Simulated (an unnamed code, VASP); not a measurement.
# Ge (Germanium): VASP beside the unnamed code, part 2 of 3

Wanted: the spread between two codes on one cell, functional and k mesh. The cell is taken from a series of runs on this material, whose earlier steps may have relaxed, scaled, displaced or heated it; both programs get it as it stands. Other levels of theory on this material are compared in a session of their own.

VASP 6.6.1 and the unnamed code.

So far: Starting point; the unnamed code: zone-centre phonons, PBEsol.

### 3. VASP: zone-centre phonons, PBEsol

Level of this step: PBEsol; plane waves and PAW (Ge_d) (VASP).

The same cell, functional, mesh and smearing now go to VASP, with its own data sets.

Lines of VASP's logs that name or quote its potential files are left out.

Input file INCAR:

```
SYSTEM = Ge
PREC = Accurate
ENCUT = 500
EDIFF = 1E-08
NELM = 120
ISMEAR = 0
SIGMA = 0.015
LREAL = .FALSE.
ALGO = Normal
GGA = PS
NBANDS = 20
LORBIT = 11
LWAVE = .FALSE.
LCHARG = .FALSE.
ISIF = 2
ISYM = 2
IBRION = 8
LASPH = .TRUE.
GGA_COMPAT = .FALSE.
EFERMI = MIDGAP
KPAR = 2
```

Input file POSCAR:

```
Ge
1.0
   -0.0001969461      2.7993207541      2.7993207541
    2.7993207541     -0.0001969461      2.7993207541
    2.7993207541      2.7993207541     -0.0001969461
Ge
2
Direct
    0.4999771075      0.4999771075      0.4999771075
    0.7500228925      0.7500228925      0.7500228925
```

Input file KPOINTS:

```
Points of the shifted mesh
1728
Reciprocal
 0.0416666667  0.0416666667  0.0416666667 1
 0.0416666667  0.0416666667  0.1250000000 1
 0.0416666667  0.0416666667  0.2083333333 1
 0.0416666667  0.0416666667  0.2916666667 1
 0.0416666667  0.0416666667  0.3750000000 1
 0.0416666667  0.0416666667  0.4583333333 1
 0.0416666667  0.0416666667  0.5416666667 1
 0.0416666667  0.0416666667  0.6250000000 1
 0.0416666667  0.0416666667  0.7083333333 1
 0.0416666667  0.0416666667  0.7916666667 1
 0.0416666667  0.0416666667  0.8750000000 1
 0.0416666667  0.0416666667  0.9583333333 1
 0.0416666667  0.1250000000  0.0416666667 1
 0.0416666667  0.1250000000  0.1250000000 1
 0.0416666667  0.1250000000  0.2083333333 1
 0.0416666667  0.1250000000  0.2916666667 1
 0.0416666667  0.1250000000  0.3750000000 1
 0.0416666667  0.1250000000  0.4583333333 1
 0.0416666667  0.1250000000  0.5416666667 1
 0.0416666667  0.1250000000  0.6250000000 1
 0.0416666667  0.1250000000  0.7083333333 1
 0.0416666667  0.1250000000  0.7916666667 1
 0.0416666667  0.1250000000  0.8750000000 1
 0.0416666667  0.1250000000  0.9583333333 1
 0.0416666667  0.2083333333  0.0416666667 1
 0.0416666667  0.2083333333  0.1250000000 1
 0.0416666667  0.2083333333  0.2083333333 1
 0.0416666667  0.2083333333  0.2916666667 1
 0.0416666667  0.2083333333  0.3750000000 1
 0.0416666667  0.2083333333  0.4583333333 1
 0.0416666667  0.2083333333  0.5416666667 1
 0.0416666667  0.2083333333  0.6250000000 1
 0.0416666667  0.2083333333  0.7083333333 1
 0.0416666667  0.2083333333  0.7916666667 1
 0.0416666667  0.2083333333  0.8750000000 1
 0.0416666667  0.2083333333  0.9583333333 1
 0.0416666667  0.2916666667  0.0416666667 1
 0.0416666667  0.2916666667  0.1250000000 1
 0.0416666667  0.2916666667  0.2083333333 1
 0.0416666667  0.2916666667  0.2916666667 1
 0.0416666667  0.2916666667  0.3750000000 1
 0.0416666667  0.2916666667  0.4583333333 1
 0.0416666667  0.2916666667  0.5416666667 1
 0.0416666667  0.2916666667  0.6250000000 1
 0.0416666667  0.2916666667  0.7083333333 1
 0.0416666667  0.2916666667  0.7916666667 1
 0.0416666667  0.2916666667  0.8750000000 1
 0.0416666667  0.2916666667  0.9583333333 1
 0.0416666667  0.3750000000  0.0416666667 1
 0.0416666667  0.3750000000  0.1250000000 1
 0.0416666667  0.3750000000  0.2083333333 1
 0.0416666667  0.3750000000  0.2916666667 1
 0.0416666667  0.3750000000  0.3750000000 1
 0.0416666667  0.3750000000  0.4583333333 1
 0.0416666667  0.3750000000  0.5416666667 1
 0.0416666667  0.3750000000  0.6250000000 1
 0.0416666667  0.3750000000  0.7083333333 1
 0.0416666667  0.3750000000  0.7916666667 1
 0.0416666667  0.3750000000  0.8750000000 1
 0.0416666667  0.3750000000  0.9583333333 1
 0.0416666667  0.4583333333  0.0416666667 1
 0.0416666667  0.4583333333  0.1250000000 1
 0.0416666667  0.4583333333  0.2083333333 1
 0.0416666667  0.4583333333  0.2916666667 1
 0.0416666667  0.4583333333  0.3750000000 1
 0.0416666667  0.4583333333  0.4583333333 1
 0.0416666667  0.4583333333  0.5416666667 1
 0.0416666667  0.4583333333  0.6250000000 1
 0.0416666667  0.4583333333  0.7083333333 1
 0.0416666667  0.4583333333  0.7916666667 1
 0.0416666667  0.4583333333  0.8750000000 1
 0.0416666667  0.4583333333  0.9583333333 1
 0.0416666667  0.5416666667  0.0416666667 1
 0.0416666667  0.5416666667  0.1250000000 1
 0.0416666667  0.5416666667  0.2083333333 1
 0.0416666667  0.5416666667  0.2916666667 1
 0.0416666667  0.5416666667  0.3750000000 1
 0.0416666667  0.5416666667  0.4583333333 1
 0.0416666667  0.5416666667  0.5416666667 1
 0.0416666667  0.5416666667  0.6250000000 1
 0.0416666667  0.5416666667  0.7083333333 1
 0.0416666667  0.5416666667  0.7916666667 1
 0.0416666667  0.5416666667  0.8750000000 1
 0.0416666667  0.5416666667  0.9583333333 1
 0.0416666667  0.6250000000  0.0416666667 1
 0.0416666667  0.6250000000  0.1250000000 1
 0.0416666667  0.6250000000  0.2083333333 1
 0.0416666667  0.6250000000  0.2916666667 1
 0.0416666667  0.6250000000  0.3750000000 1
 0.0416666667  0.6250000000  0.4583333333 1
 0.0416666667  0.6250000000  0.5416666667 1
 0.0416666667  0.6250000000  0.6250000000 1
 0.0416666667  0.6250000000  0.7083333333 1
 0.0416666667  0.6250000000  0.7916666667 1
 0.0416666667  0.6250000000  0.8750000000 1
 0.0416666667  0.6250000000  0.9583333333 1
 0.0416666667  0.7083333333  0.0416666667 1
 0.0416666667  0.7083333333  0.1250000000 1
 0.0416666667  0.7083333333  0.2083333333 1
 0.0416666667  0.7083333333  0.2916666667 1
 0.0416666667  0.7083333333  0.3750000000 1
 0.0416666667  0.7083333333  0.4583333333 1
 0.0416666667  0.7083333333  0.5416666667 1
 0.0416666667  0.7083333333  0.6250000000 1
 0.0416666667  0.7083333333  0.7083333333 1
 0.0416666667  0.7083333333  0.7916666667 1
 0.0416666667  0.7083333333  0.8750000000 1
 0.0416666667  0.7083333333  0.9583333333 1
 0.0416666667  0.7916666667  0.0416666667 1
 0.0416666667  0.7916666667  0.1250000000 1
 0.0416666667  0.7916666667  0.2083333333 1
 0.0416666667  0.7916666667  0.2916666667 1
[... 1390 lines left out ...]
 0.8750000000  0.4583333333  0.1250000000 1
 0.8750000000  0.4583333333  0.2083333333 1
 0.8750000000  0.4583333333  0.2916666667 1
 0.8750000000  0.4583333333  0.3750000000 1
 0.8750000000  0.4583333333  0.4583333333 1
 0.8750000000  0.4583333333  0.5416666667 1
 0.8750000000  0.4583333333  0.6250000000 1
 0.8750000000  0.4583333333  0.7083333333 1
 0.8750000000  0.4583333333  0.7916666667 1
 0.8750000000  0.4583333333  0.8750000000 1
 0.8750000000  0.4583333333  0.9583333333 1
 0.8750000000  0.5416666667  0.0416666667 1
 0.8750000000  0.5416666667  0.1250000000 1
 0.8750000000  0.5416666667  0.2083333333 1
 0.8750000000  0.5416666667  0.2916666667 1
 0.8750000000  0.5416666667  0.3750000000 1
 0.8750000000  0.5416666667  0.4583333333 1
 0.8750000000  0.5416666667  0.5416666667 1
 0.8750000000  0.5416666667  0.6250000000 1
 0.8750000000  0.5416666667  0.7083333333 1
 0.8750000000  0.5416666667  0.7916666667 1
 0.8750000000  0.5416666667  0.8750000000 1
 0.8750000000  0.5416666667  0.9583333333 1
 0.8750000000  0.6250000000  0.0416666667 1
 0.8750000000  0.6250000000  0.1250000000 1
 0.8750000000  0.6250000000  0.2083333333 1
 0.8750000000  0.6250000000  0.2916666667 1
 0.8750000000  0.6250000000  0.3750000000 1
 0.8750000000  0.6250000000  0.4583333333 1
 0.8750000000  0.6250000000  0.5416666667 1
 0.8750000000  0.6250000000  0.6250000000 1
 0.8750000000  0.6250000000  0.7083333333 1
 0.8750000000  0.6250000000  0.7916666667 1
 0.8750000000  0.6250000000  0.8750000000 1
 0.8750000000  0.6250000000  0.9583333333 1
 0.8750000000  0.7083333333  0.0416666667 1
 0.8750000000  0.7083333333  0.1250000000 1
 0.8750000000  0.7083333333  0.2083333333 1
 0.8750000000  0.7083333333  0.2916666667 1
 0.8750000000  0.7083333333  0.3750000000 1
 0.8750000000  0.7083333333  0.4583333333 1
 0.8750000000  0.7083333333  0.5416666667 1
 0.8750000000  0.7083333333  0.6250000000 1
 0.8750000000  0.7083333333  0.7083333333 1
 0.8750000000  0.7083333333  0.7916666667 1
 0.8750000000  0.7083333333  0.8750000000 1
 0.8750000000  0.7083333333  0.9583333333 1
 0.8750000000  0.7916666667  0.0416666667 1
 0.8750000000  0.7916666667  0.1250000000 1
 0.8750000000  0.7916666667  0.2083333333 1
 0.8750000000  0.7916666667  0.2916666667 1
 0.8750000000  0.7916666667  0.3750000000 1
 0.8750000000  0.7916666667  0.4583333333 1
 0.8750000000  0.7916666667  0.5416666667 1
 0.8750000000  0.7916666667  0.6250000000 1
 0.8750000000  0.7916666667  0.7083333333 1
 0.8750000000  0.7916666667  0.7916666667 1
 0.8750000000  0.7916666667  0.8750000000 1
 0.8750000000  0.7916666667  0.9583333333 1
 0.8750000000  0.8750000000  0.0416666667 1
 0.8750000000  0.8750000000  0.1250000000 1
 0.8750000000  0.8750000000  0.2083333333 1
 0.8750000000  0.8750000000  0.2916666667 1
 0.8750000000  0.8750000000  0.3750000000 1
 0.8750000000  0.8750000000  0.4583333333 1
 0.8750000000  0.8750000000  0.5416666667 1
 0.8750000000  0.8750000000  0.6250000000 1
 0.8750000000  0.8750000000  0.7083333333 1
 0.8750000000  0.8750000000  0.7916666667 1
 0.8750000000  0.8750000000  0.8750000000 1
 0.8750000000  0.8750000000  0.9583333333 1
 0.8750000000  0.9583333333  0.0416666667 1
 0.8750000000  0.9583333333  0.1250000000 1
 0.8750000000  0.9583333333  0.2083333333 1
 0.8750000000  0.9583333333  0.2916666667 1
 0.8750000000  0.9583333333  0.3750000000 1
 0.8750000000  0.9583333333  0.4583333333 1
 0.8750000000  0.9583333333  0.5416666667 1
 0.8750000000  0.9583333333  0.6250000000 1
 0.8750000000  0.9583333333  0.7083333333 1
 0.8750000000  0.9583333333  0.7916666667 1
 0.8750000000  0.9583333333  0.8750000000 1
 0.8750000000  0.9583333333  0.9583333333 1
 0.9583333333  0.0416666667  0.0416666667 1
 0.9583333333  0.0416666667  0.1250000000 1
 0.9583333333  0.0416666667  0.2083333333 1
 0.9583333333  0.0416666667  0.2916666667 1
 0.9583333333  0.0416666667  0.3750000000 1
 0.9583333333  0.0416666667  0.4583333333 1
 0.9583333333  0.0416666667  0.5416666667 1
 0.9583333333  0.0416666667  0.6250000000 1
 0.9583333333  0.0416666667  0.7083333333 1
 0.9583333333  0.0416666667  0.7916666667 1
 0.9583333333  0.0416666667  0.8750000000 1
 0.9583333333  0.0416666667  0.9583333333 1
 0.9583333333  0.1250000000  0.0416666667 1
 0.9583333333  0.1250000000  0.1250000000 1
 0.9583333333  0.1250000000  0.2083333333 1
 0.9583333333  0.1250000000  0.2916666667 1
 0.9583333333  0.1250000000  0.3750000000 1
 0.9583333333  0.1250000000  0.4583333333 1
 0.9583333333  0.1250000000  0.5416666667 1
 0.9583333333  0.1250000000  0.6250000000 1
 0.9583333333  0.1250000000  0.7083333333 1
 0.9583333333  0.1250000000  0.7916666667 1
 0.9583333333  0.1250000000  0.8750000000 1
 0.9583333333  0.1250000000  0.9583333333 1
 0.9583333333  0.2083333333  0.0416666667 1
 0.9583333333  0.2083333333  0.1250000000 1
 0.9583333333  0.2083333333  0.2083333333 1
 0.9583333333  0.2083333333  0.2916666667 1
 0.9583333333  0.2083333333  0.3750000000 1
 0.9583333333  0.2083333333  0.4583333333 1
 0.9583333333  0.2083333333  0.5416666667 1
 0.9583333333  0.2083333333  0.6250000000 1
 0.9583333333  0.2083333333  0.7083333333 1
 0.9583333333  0.2083333333  0.7916666667 1
 0.9583333333  0.2083333333  0.8750000000 1
 0.9583333333  0.2083333333  0.9583333333 1
 0.9583333333  0.2916666667  0.0416666667 1
 0.9583333333  0.2916666667  0.1250000000 1
 0.9583333333  0.2916666667  0.2083333333 1
 0.9583333333  0.2916666667  0.2916666667 1
 0.9583333333  0.2916666667  0.3750000000 1
 0.9583333333  0.2916666667  0.4583333333 1
 0.9583333333  0.2916666667  0.5416666667 1
 0.9583333333  0.2916666667  0.6250000000 1
 0.9583333333  0.2916666667  0.7083333333 1
 0.9583333333  0.2916666667  0.7916666667 1
 0.9583333333  0.2916666667  0.8750000000 1
 0.9583333333  0.2916666667  0.9583333333 1
 0.9583333333  0.3750000000  0.0416666667 1
 0.9583333333  0.3750000000  0.1250000000 1
 0.9583333333  0.3750000000  0.2083333333 1
 0.9583333333  0.3750000000  0.2916666667 1
 0.9583333333  0.3750000000  0.3750000000 1
 0.9583333333  0.3750000000  0.4583333333 1
 0.9583333333  0.3750000000  0.5416666667 1
 0.9583333333  0.3750000000  0.6250000000 1
 0.9583333333  0.3750000000  0.7083333333 1
 0.9583333333  0.3750000000  0.7916666667 1
 0.9583333333  0.3750000000  0.8750000000 1
 0.9583333333  0.3750000000  0.9583333333 1
 0.9583333333  0.4583333333  0.0416666667 1
 0.9583333333  0.4583333333  0.1250000000 1
 0.9583333333  0.4583333333  0.2083333333 1
 0.9583333333  0.4583333333  0.2916666667 1
 0.9583333333  0.4583333333  0.3750000000 1
 0.9583333333  0.4583333333  0.4583333333 1
 0.9583333333  0.4583333333  0.5416666667 1
 0.9583333333  0.4583333333  0.6250000000 1
 0.9583333333  0.4583333333  0.7083333333 1
 0.9583333333  0.4583333333  0.7916666667 1
 0.9583333333  0.4583333333  0.8750000000 1
 0.9583333333  0.4583333333  0.9583333333 1
 0.9583333333  0.5416666667  0.0416666667 1
 0.9583333333  0.5416666667  0.1250000000 1
 0.9583333333  0.5416666667  0.2083333333 1
 0.9583333333  0.5416666667  0.2916666667 1
 0.9583333333  0.5416666667  0.3750000000 1
 0.9583333333  0.5416666667  0.4583333333 1
 0.9583333333  0.5416666667  0.5416666667 1
 0.9583333333  0.5416666667  0.6250000000 1
 0.9583333333  0.5416666667  0.7083333333 1
 0.9583333333  0.5416666667  0.7916666667 1
 0.9583333333  0.5416666667  0.8750000000 1
 0.9583333333  0.5416666667  0.9583333333 1
 0.9583333333  0.6250000000  0.0416666667 1
 0.9583333333  0.6250000000  0.1250000000 1
 0.9583333333  0.6250000000  0.2083333333 1
 0.9583333333  0.6250000000  0.2916666667 1
 0.9583333333  0.6250000000  0.3750000000 1
 0.9583333333  0.6250000000  0.4583333333 1
 0.9583333333  0.6250000000  0.5416666667 1
 0.9583333333  0.6250000000  0.6250000000 1
 0.9583333333  0.6250000000  0.7083333333 1
 0.9583333333  0.6250000000  0.7916666667 1
 0.9583333333  0.6250000000  0.8750000000 1
 0.9583333333  0.6250000000  0.9583333333 1
 0.9583333333  0.7083333333  0.0416666667 1
 0.9583333333  0.7083333333  0.1250000000 1
 0.9583333333  0.7083333333  0.2083333333 1
 0.9583333333  0.7083333333  0.2916666667 1
 0.9583333333  0.7083333333  0.3750000000 1
 0.9583333333  0.7083333333  0.4583333333 1
 0.9583333333  0.7083333333  0.5416666667 1
 0.9583333333  0.7083333333  0.6250000000 1
 0.9583333333  0.7083333333  0.7083333333 1
 0.9583333333  0.7083333333  0.7916666667 1
 0.9583333333  0.7083333333  0.8750000000 1
 0.9583333333  0.7083333333  0.9583333333 1
 0.9583333333  0.7916666667  0.0416666667 1
 0.9583333333  0.7916666667  0.1250000000 1
 0.9583333333  0.7916666667  0.2083333333 1
 0.9583333333  0.7916666667  0.2916666667 1
 0.9583333333  0.7916666667  0.3750000000 1
 0.9583333333  0.7916666667  0.4583333333 1
 0.9583333333  0.7916666667  0.5416666667 1
 0.9583333333  0.7916666667  0.6250000000 1
 0.9583333333  0.7916666667  0.7083333333 1
 0.9583333333  0.7916666667  0.7916666667 1
 0.9583333333  0.7916666667  0.8750000000 1
 0.9583333333  0.7916666667  0.9583333333 1
 0.9583333333  0.8750000000  0.0416666667 1
 0.9583333333  0.8750000000  0.1250000000 1
 0.9583333333  0.8750000000  0.2083333333 1
 0.9583333333  0.8750000000  0.2916666667 1
 0.9583333333  0.8750000000  0.3750000000 1
 0.9583333333  0.8750000000  0.4583333333 1
 0.9583333333  0.8750000000  0.5416666667 1
 0.9583333333  0.8750000000  0.6250000000 1
 0.9583333333  0.8750000000  0.7083333333 1
 0.9583333333  0.8750000000  0.7916666667 1
 0.9583333333  0.8750000000  0.8750000000 1
 0.9583333333  0.8750000000  0.9583333333 1
 0.9583333333  0.9583333333  0.0416666667 1
 0.9583333333  0.9583333333  0.1250000000 1
 0.9583333333  0.9583333333  0.2083333333 1
 0.9583333333  0.9583333333  0.2916666667 1
 0.9583333333  0.9583333333  0.3750000000 1
 0.9583333333  0.9583333333  0.4583333333 1
 0.9583333333  0.9583333333  0.5416666667 1
 0.9583333333  0.9583333333  0.6250000000 1
 0.9583333333  0.9583333333  0.7083333333 1
 0.9583333333  0.9583333333  0.7916666667 1
 0.9583333333  0.9583333333  0.8750000000 1
 0.9583333333  0.9583333333  0.9583333333 1
```

PAW data sets: Ge_d (PBE family, release 64).

The run is started by

```sh
$ mpirun -np 2 vasp_std
```

The program printed:

```text
[banner, memory and clock lines left out]
running    2 mpi-ranks, on    1 nodes
 distrk:  each k-point on    1 cores,    2 groups
 distr:  one band on    1 cores,    1 groups

 POSCAR found type information on POSCAR Ge
 POSCAR found :  1 types and       2 ions
|                                                                             |
|               ----> ADVICE to this user running VASP <----                  |
|                                                                             |
|     You enforced a specific xc type in the INCAR file but a different       |
|     [... a line on the potential file left out ...]
|     I HOPE YOU KNOW WHAT YOU ARE DOING!                                     |
|                                                                             |

 LDA part: xc-table for (Slater+PW92), standard interpolation
 POSCAR, INCAR and KPOINTS ok, starting setup
 FFT: planning ... GRIDC
 FFT: planning ... GRID_SOFT
 FFT: planning ... GRID
 WAVECAR not read
 entering main loop
       N       E                     dE             d eps       ncg     rms          rms(c)
DAV:   1     0.181637265522E+03    0.18164E+03   -0.14583E+04 74484   0.378E+03
DAV:   2     0.152347755335E+02   -0.16640E+03   -0.16192E+03 69264   0.585E+02
DAV:   3    -0.924060914654E+01   -0.24475E+02   -0.24298E+02 77900   0.143E+02
DAV:   4    -0.100123569052E+02   -0.77175E+00   -0.77120E+00 78020   0.301E+01
DAV:   5    -0.100248857926E+02   -0.12529E-01   -0.12528E-01 77528   0.417E+00    0.340E+00
DAV:   6    -0.991124712515E+01    0.11364E+00   -0.39199E-02 88952   0.236E+00    0.193E+00
DAV:   7    -0.985738064249E+01    0.53866E-01   -0.66896E-02 72320   0.255E+00    0.159E-01
DAV:   8    -0.985844813629E+01   -0.10675E-02   -0.71329E-03 79196   0.119E+00    0.522E-02
DAV:   9    -0.985855474887E+01   -0.10661E-03   -0.22802E-04 77032   0.207E-01    0.918E-03
DAV:  10    -0.985856338820E+01   -0.86393E-05   -0.15321E-05 89728   0.362E-02    0.541E-03
DAV:  11    -0.985856454501E+01   -0.11568E-05   -0.34870E-06 91952   0.270E-02    0.124E-03
DAV:  12    -0.985856418323E+01    0.36178E-06   -0.54800E-07 92532   0.145E-02    0.337E-04
DAV:  13    -0.985856415173E+01    0.31502E-07   -0.12878E-08 62988   0.116E-03    0.167E-04
DAV:  14    -0.985856411284E+01    0.38887E-07   -0.30904E-09 44416   0.106E-03    0.189E-05
DAV:  15    -0.985856411290E+01   -0.56389E-10   -0.11436E-09 39968   0.318E-04
   1 F= -.98585641E+01 E0= -.98585641E+01  d E =-.107509E-42
 Linear response reoptimize wavefunctions to high precision
DAV:   1    -0.985856411512E+01   -0.22219E-08   -0.12316E-10 43100   0.141E-04
DAV:   2    -0.985856411512E+01   -0.45475E-11   -0.22897E-11 38560   0.593E-05
 Linear response DOF=           1
 Linear response progress:
  Degree of freedom:   1/  1
       N       E                     dE             d eps       ncg     rms          rms(c)
RMM:   1    -0.186440590204E+00   -0.18644E+00    0.85636E+00 83535   0.454E+01
RMM:   2    -0.193703052898E+00   -0.72625E-02   -0.13800E-02111631   0.113E+00    0.770E-02
RMM:   3    -0.193749320875E+00   -0.46268E-04   -0.98264E-04119311   0.321E-01    0.446E-02
RMM:   4    -0.193667853240E+00    0.81468E-04   -0.63988E-05126912   0.807E-02    0.477E-03
RMM:   5    -0.193670298923E+00   -0.24457E-05   -0.36695E-06121635   0.173E-02    0.255E-03
RMM:   6    -0.193677068015E+00   -0.67691E-05   -0.20907E-07124300   0.491E-03    0.316E-04
RMM:   7    -0.193675984380E+00    0.10836E-05   -0.15998E-08126967   0.145E-03    0.190E-04
RMM:   8    -0.193674667882E+00    0.13165E-05   -0.39043E-09128587   0.527E-04    0.392E-05
RMM:   9    -0.193674598990E+00    0.68892E-07   -0.39073E-10129674   0.211E-04    0.195E-05
RMM:  10    -0.193674718719E+00   -0.11973E-06   -0.65068E-09129993   0.933E-05    0.533E-06
RMM:  11    -0.193674746378E+00   -0.27659E-07   -0.11810E-08130804   0.500E-05    0.263E-06
RMM:  12    -0.193674766962E+00   -0.20584E-07   -0.80104E-09123290   0.323E-05    0.150E-06
RMM:  13    -0.193674779952E+00   -0.12989E-07   -0.16076E-09111037   0.250E-05    0.317E-07
RMM:  14    -0.193674782127E+00   -0.21754E-08    0.10077E-10 89466   0.213E-05    0.893E-08
 first order change of Fermi-energy   0.70124E+00
 force on displaced ion       1 direction 1 : -12.197   0.000   0.000
 Linear response finished
```

Hardware: 2 MPI ranks of Intel Xeon 6975P-C (Granite Rapids), shared host.

(Continued in part 3 of 3.)

[Lines on the potential files, build, host, timing and source positions are cut from VASP's logs without a mark.]

[Logs are printed without paths, hosts, clocks, repeated set-up lines and the standing remarks that a program may print on its own settings, such as how far it seeks lower states.]

[Hosts, paths, dates, database ids (printed as entryN), source tags and the programs' standing remarks are cut or masked in the printed files.]

[VASP runs that did not converge can be left out without a line of their own.]
